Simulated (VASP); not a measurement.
# ZrPbO3 (P4/mmm) in VASP: further runs, part 2 of 2

VASP 6.6.1. The steps go on from the part before.

### Step 4. Single point, r2SCAN (strain -0.080 along x and y, +0.080 along z)

Contents of POSCAR:

```
ZrPbO3
1.0
    3.8722183600      0.0000000000      0.0000000000
    0.0000000000      3.8722183600      0.0000000000
    0.0000000000      0.0000000000      4.5456476400
Zr Pb O
1 1 3
Direct
    0.0000000000      0.0000000000      0.0000000000
    0.5000000000      0.5000000000      0.5000000000
    0.5000000000      0.0000000000      0.0000000000
    0.0000000000      0.0000000000      0.5000000000
    0.0000000000      0.5000000000      0.0000000000
```

Contents of INCAR.step1:

```
SYSTEM = ZrPbO3
PREC = Accurate
ENCUT = 520
ISMEAR = 0
SIGMA = 0.05
LREAL = .False.
LASPH = .True.
NELM = 80
NBANDS = 30
GGA = PE
ALGO = Normal
EDIFF = 1E-4
LWAVE = .True.
LCHARG = .False.
```

Contents of INCAR.step2:

```
SYSTEM = ZrPbO3
PREC = Accurate
ENCUT = 520
EDIFF = 1E-7
ISMEAR = 0
SIGMA = 0.05
LREAL = .False.
LASPH = .True.
NELM = 80
ALGO = Normal
ISIF = 2
LWAVE = .False.
LCHARG = .False.
METAGGA = R2SCAN
LMIXTAU = .True.
NBANDS = 30
ISTART = 1
```

Contents of KPOINTS:

```
regular mesh
0
Gamma
  6 6 6
  0 0 0
```

Potentials or basis: VASP PAW PBE potentials, release 64 (Zr_sv, Pb_d, O).

Started as:

```console
$ cat potpaw_PBE.64/Zr_sv/POTCAR potpaw_PBE.64/Pb_d/POTCAR potpaw_PBE.64/O/POTCAR > POTCAR
$ cp INCAR.step1 INCAR
$ mpirun -np 1 vasp_std > vasp.out
$ cp INCAR.step2 INCAR
$ mpirun -np 1 vasp_std > vasp.out
```

OUTCAR:

```text
SYSTEM = ZrPbO3
   PREC = Accurate
   ENCUT = 520
   EDIFF = 1E-7
   ISMEAR = 0
   LREAL = .False.
   LASPH = .True.
   NELM = 80
   ISIF = 2
   METAGGA = R2SCAN
   ISTART = 1

 ion  position               nearest neighbor table
   1  0.000  0.000  0.000-   3 1.94   5 1.94   5 1.94   3 1.94   4 2.27   4 2.27   2 3.56   2 3.56
                             2 3.56   2 3.56   2 3.56   2 3.56   2 3.56   2 3.56
   2  0.500  0.500  0.500-   4 2.74   4 2.74   4 2.74   4 2.74   5 2.99   3 2.99   3 2.99   3 2.99
                             5 2.99   5 2.99   5 2.99   3 2.99   1 3.56   1 3.56   1 3.56   1 3.56
   3  0.500  0.000  0.000-   1 1.94   1 1.94   2 2.99   2 2.99   2 2.99   2 2.99
   4  0.000  0.000  0.500-   1 2.27   1 2.27   2 2.74   2 2.74   2 2.74   2 2.74
   5  0.000  0.500  0.000-   1 1.94   1 1.94   2 2.99   2 2.99   2 2.99   2 2.99

  LATTYP: Found a simple tetragonal cell.
 ALAT       =     3.8722183600
 C/A-ratio  =     1.1739130435

  Lattice vectors:

 A1 = (   3.8722183600,   0.0000000000,   0.0000000000)
 A2 = (   0.0000000000,   3.8722183600,   0.0000000000)
 A3 = (   0.0000000000,   0.0000000000,   4.5456476400)

Analysis of symmetry for initial positions (statically):
=====================================================================
 Subroutine PRICEL returns:
 Original cell was already a primitive cell.

 Routine SETGRP: Setting up the symmetry group for a
 simple tetragonal supercell.

 Subroutine GETGRP returns: Found 16 space group operations
 (whereof 16 operations were pure point group operations)
 out of a pool of 16 trial point group operations.

The static configuration has the point symmetry D_4h.

Analysis of symmetry for dynamics (positions and initial velocities):
=====================================================================
 Subroutine PRICEL returns:
 Original cell was already a primitive cell.

 Routine SETGRP: Setting up the symmetry group for a
 simple tetragonal supercell.
[... 125 lines left out ...]
   EFERMI =   0.00;   METHOD = LEGACY
   ISMEAR =     0;   SIGMA  =   0.05  broadening in eV -4-tet -1-fermi 0-gaus
   EFERMI_NEDOS =   21; number of points for ismear=-14 and -15
   IALGO  =     38    algorithm
   IMIX   =      4    mixing-type and parameters
     AMIX     =   0.40;   BMIX     =  1.00
     AMIX_MAG =   1.60;   BMIX_MAG =  1.00
  volume/ion in A,a.u.               =      13.63        91.99
  Fermi-wavevector in a.u.,A,eV,Ry     =   1.414883  2.673741 27.237426  2.001894
  Thomas-Fermi vector in A             =   2.536379
   LORBIT       =      0    0 simple, 1 ext, 2 COOP (PROOUT), +10 PAW based schemes
   METAGGA = R2SCAN    functional components
   LHFCALC =     F    Hartree Fock is set to
   AEXX    =    0.0000 exact exchange contribution
   IVDW    =     0    specifies the selected vdW correction
   LEPSILON=     F    determine dielectric tensor
   LRPA    =     F    only Hartree local field effects (RPA)
 non-spin polarized calculation
 Gauss-broadening in eV      SIGMA  =   0.05
  energy-cutoff  :      520.00
  volume of cell :       68.16
 maximum number of plane-waves:      1860
 NGX is ok and might be reduce to    30
   NGX = 15   NGY = 15   NGZ = 17

 number of electron      44.0000017 magnetization

 Free energy of the ion-electron system (eV)
  ---------------------------------------------------
  ext. energy  EPLUGINS =         0.00000000
  ---------------------------------------------------
  free energy    TOTEN  =      -109.26366522 eV

  energy without entropy =     -109.26366522  energy(sigma->0) =     -109.26366522

 E-fermi :   6.4834     XC(G=0): -11.8688

 val. band max:        6.1405159527   @ k =   0.5000   0.0000   0.0000
 cond. band min:       8.3346247109   @ k =   0.5000   0.0000   0.0000
 fundamental gap:      2.1941087582
 Fermi energy:         6.4834061729

 k-point     1 :       0.0000    0.0000    0.0000
  band No.  band energies     occupation
      1     -42.2888      2.00000
      2     -19.9976      2.00000
      3     -19.9976      2.00000
      4     -19.7411      2.00000
      5     -12.3769      2.00000
      6     -12.1065      2.00000
[... 781 lines left out ...]
     29      15.3894      0.00000
     30      17.8411      0.00000

 [... further k-points ...]
[... 5 lines left out ...]
  --------------------------------------------------------------------------------------
  -------------------------------------------------------------------------------------
  Total       13.7202744     13.7202744     -3.7735607      0.0000000     -0.0000000      0.0000000
  in kB      322.5209523    322.5209523    -88.7046688      0.0000000     -0.0000000      0.0000000
  external PRESSURE =     185.4457453 kB  Pullay stress =       0.0000000 kB

 VOLUME and BASIS-vectors are now :
 -----------------------------------------------------------------------------
  energy-cutoff  :      520.00
  volume of cell :       68.16
      direct lattice vectors                 reciprocal lattice vectors
     3.872218360  0.000000000  0.000000000     0.258249899  0.000000000  0.000000000
     0.000000000  3.872218360  0.000000000     0.000000000  0.258249899  0.000000000
     0.000000000  0.000000000  4.545647640     0.000000000  0.000000000  0.219990655

 POSITION                                       TOTAL-FORCE (eV/Angst)
 -----------------------------------------------------------------------------------
      0.00000      0.00000      0.00000         0.000000      0.000000      0.000000
      1.93611      1.93611      2.27282         0.000000      0.000000      0.000000
      1.93611      0.00000      0.00000         0.000000      0.000000      0.000000
      0.00000      0.00000      2.27282         0.000000      0.000000      0.000000
      0.00000      1.93611      0.00000         0.000000      0.000000      0.000000
 -----------------------------------------------------------------------------------
    total drift:                                0.000000     -0.000000      0.000000

  FREE ENERGIE OF THE ION-ELECTRON SYSTEM (eV)
  ---------------------------------------------------
  free  energy   TOTEN  =      -109.2636652163 eV

  energy  without entropy=     -109.2636652163  energy(sigma->0) =     -109.26366522
```

OUTCAR.step1:

```text
SYSTEM = ZrPbO3
   PREC = Accurate
   ENCUT = 520
   ISMEAR = 0
   LREAL = .False.
   LASPH = .True.
[... 1028 lines left out ...]
      1.93611      0.00000      0.00000         0.000000      0.000000      0.000000
      0.00000      0.00000      2.27282         0.000000      0.000000      0.000000
      0.00000      1.93611      0.00000         0.000000      0.000000      0.000000
 -----------------------------------------------------------------------------------
    total drift:                                0.000000     -0.000000      0.000000

  FREE ENERGIE OF THE ION-ELECTRON SYSTEM (eV)
  ---------------------------------------------------
  free  energy   TOTEN  =       -38.0392615514 eV

  energy  without entropy=      -38.0392615514  energy(sigma->0) =      -38.03926155
```

OSZICAR.step1:

```text
N       E                     dE             d eps       ncg     rms          rms(c)
DAV:   1     0.543899260136E+03    0.54390E+03   -0.23256E+04  2408   0.171E+03
DAV:   2     0.179745633975E+02   -0.52592E+03   -0.49220E+03  2640   0.481E+02
DAV:   3    -0.432912575246E+02   -0.61266E+02   -0.59407E+02  3008   0.169E+02
DAV:   4    -0.464492176458E+02   -0.31580E+01   -0.31495E+01  3870   0.348E+01
DAV:   5    -0.465371177482E+02   -0.87900E-01   -0.87864E-01  3284   0.476E+00    0.375E+01
DAV:   6    -0.382199919345E+02    0.83171E+01   -0.37068E+01  3196   0.419E+01    0.149E+01
DAV:   7    -0.381013654340E+02    0.11863E+00   -0.31097E+00  3044   0.112E+01    0.110E+01
DAV:   8    -0.380500699861E+02    0.51295E-01   -0.40493E-01  3602   0.610E+00    0.918E-01
DAV:   9    -0.380382840430E+02    0.11786E-01   -0.78928E-02  3372   0.229E+00    0.704E-01
DAV:  10    -0.380389416546E+02   -0.65761E-03   -0.13392E-02  3404   0.912E-01    0.372E-01
DAV:  11    -0.380392651127E+02   -0.32346E-03   -0.18446E-03  3226   0.406E-01    0.924E-02
DAV:  12    -0.380392615514E+02    0.35612E-05   -0.19862E-04  2276   0.148E-01
   1 F= -.38039262E+02 E0= -.38039262E+02  d E =-.215240E-30
```

It took 4.4 min on 1 thread of Intel Xeon 6975P-C, shared host; peak memory 0.23 GiB.

What came out:

| Item | Value |
| --- | --- |
| Free energy | -109.2637 eV |
| Pressure | 18.5 GPa |
| Band gap on the k mesh | 2.19 eV, direct |

Levels at points of the mesh, in eV from the valence-band top:
```tsv
k point	band 18	band 19	band 20	band 21	band 22	band 23	band 24	band 25	band 26	band 27
(0.00, 0.00, 0.00)	-1.59	-1.59	-1.16	-0.41	-0.41	3.90	3.90	4.29	6.09	6.79
(0.50, 0.00, 0.00)	-1.99	-1.65	-1.23	-0.48	0.00	2.19	4.01	4.91	5.89	7.35
(0.50, 0.50, 0.00)	-3.29	-3.29	-3.13	-1.71	-0.19	3.79	5.27	5.27	7.10	7.10
(0.00, 0.00, 0.50)	-1.92	-1.91	-0.97	-0.45	-0.45	3.00	4.29	4.89	4.89	7.50
(0.50, 0.00, 0.50)	-2.85	-2.05	-1.96	-0.58	-0.31	3.95	4.43	5.21	5.26	7.23
(0.50, 0.50, 0.50)	-4.49	-3.50	-1.11	-1.11	-0.20	5.80	6.18	6.18	7.75	7.75
```

Caveat: the cell differs from its parent crystal (strain -0.080 along x and y, +0.080 along z); the PAW data sets were made with another functional, which shifts forces and pressure a little; spin-orbit coupling is left out, which moves the levels of the heavy elements.

### Step 5. The runs side by side

| cell | gap on the mesh (eV) | pressure (GPa) |
| --- | --- | --- |
| a = 3.872, b = 3.872, c = 4.209 Å, 5 atoms | 2.55 | 32.8 |
| a = 3.872, b = 3.872, c = 4.377 Å, 5 atoms | 2.37 | 24.6 |
| a = 3.872, b = 3.872, c = 4.546 Å, 5 atoms | 2.19 | 18.5 |

Alike in all rows: task single point; level r2SCAN; potentials or basis VASP PAW PBE potentials, release 64 (Zr_sv, Pb_d, O); no spin polarisation; k mesh 6 × 6 × 6; cutoff (eV) 520; smearing gaussian 0.05 eV.

Caveats: the PAW data sets were made with another functional, which shifts forces and pressure a little; spin-orbit coupling is left out, which moves the levels of the heavy elements.

Total energies depend on the potentials used, so only differences within one code and one set of settings carry meaning.
